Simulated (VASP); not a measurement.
# PbO: GW band gap, scheme by scheme

PbO, P4/nmm (no. 129), 4 atoms in the cell. PBE, GW; PAW potentials Pb_d_GW, O_GW (PBE set).

GW scheme: G0W0 low-scaling; Iterations: 1; Orbital cutoff (eV): 500; Response cutoff (eV): 130; Empty bands, in units of the plane waves under the response cutoff: 1; Frequency points: 12.

## Input

INCAR.step1:
```
PREC = Accurate
ENCUT = 500
ISMEAR = 0
SIGMA = 0.05
LASPH = True
LREAL = False
GGA = PE
ALGO = Normal
EDIFF = 1E-8
NELM = 150
LWAVE = True
LCHARG = False
```

INCAR.step2, as INCAR.step1 but for:
```
- ALGO = Normal
- NELM = 150
+ ALGO = Exact
+ NELM = 1
+ ISTART = 1
+ NBANDS = 288
+ LOPTICS = True
```

INCAR.step3:
```
PREC = Accurate
ENCUT = 500
ISMEAR = 0
SIGMA = 0.05
LASPH = True
LREAL = False
GGA = PE
ALGO = G0W0R
NBANDS = 288
NBANDSGW = 26
ENCUTGW = 130
NOMEGA = 12
PRECFOCK = Fast
ISTART = 1
LWAVE = False
LCHARG = False
MAXMEM = 1800
LFOCKSTD = True
```

KPOINTS:
```
k-points
0
Gamma
  2 2 2
```

POSCAR:
```
PbO
1.0
    3.9900000000      0.0000000000      0.0000000000
    0.0000000000      3.9900000000      0.0000000000
    0.0000000000      0.0000000000      5.0100000000
Pb O
2 2
Direct
    0.5000000000      0.0000000000      0.7600000000
    0.0000000000      0.5000000000      0.2400000000
    0.5000000000      0.5000000000      0.0000000000
    0.0000000000      0.0000000000      0.0000000000
```

Commands (each step's output is kept before the next begins):
```
cat potpaw_PBE.64/Pb_d_GW/POTCAR potpaw_PBE.64/O_GW/POTCAR > POTCAR
cp INCAR.step1 INCAR
mpirun -np 4 vasp_std > vasp.out
cp INCAR.step2 INCAR
mpirun -np 4 vasp_std > vasp.out
cp INCAR.step3 INCAR
mpirun -np 4 vasp_std > vasp.out
```

## Result

- Quasiparticle gap on the mesh (eV): 1.36
- Gap of the starting point on the mesh (eV): 1.14
- Quasiparticle gap at the zone centre (eV): 2.77
- Starting gap at the zone centre (eV): 2.43
- Correction of the gap between the band edges on the mesh (eV): 0.22
- Shift of the valence top (eV): -0.64
- Shift of the conduction bottom (eV): -0.42
- Z of the valence top at the zone centre: 0.70

Levels near the gap:

| k point | band | start (eV) | quasiparticle (eV) |
|---|---|---|---|
| 0 0 0 | 19 | 0.77 | 0.36 |
| 0 0 0 | 20 | 0.87 | 0.57 |
| 0 0 0 | 21 | 0.87 | 0.57 |
| 0 0 0 | 22 | 2.40 | 1.76 |
| 0 0 0 | 23 | 4.83 | 4.53 |
| 0 0 0 | 24 | 7.93 | 7.79 |
| 0 0 0 | 25 | 7.93 | 7.79 |
| 0 0 0 | 26 | 8.01 | 7.57 |
| 0.5 0.5 0 | 19 | 0.73 | -0.18 |
| 0.5 0.5 0 | 20 | 0.73 | -0.18 |
| 0.5 0.5 0 | 21 | 1.48 | 1.27 |
| 0.5 0.5 0 | 22 | 1.48 | 1.27 |
| 0.5 0.5 0 | 23 | 3.54 | 3.12 |
| 0.5 0.5 0 | 24 | 3.54 | 3.12 |
| 0.5 0.5 0 | 25 | 7.65 | 7.17 |
| 0.5 0.5 0 | 26 | 7.65 | 7.17 |

Limits: spin-orbit coupling is left out, which can change the gap by several tenths of an eV or more with Pb; the mesh is coarse: neither the gap nor the screening is converged.

VASP 6.6.1 took 270 s on 4 cores (Intel Xeon Platinum 8488C (Sapphire Rapids)), a shared host.
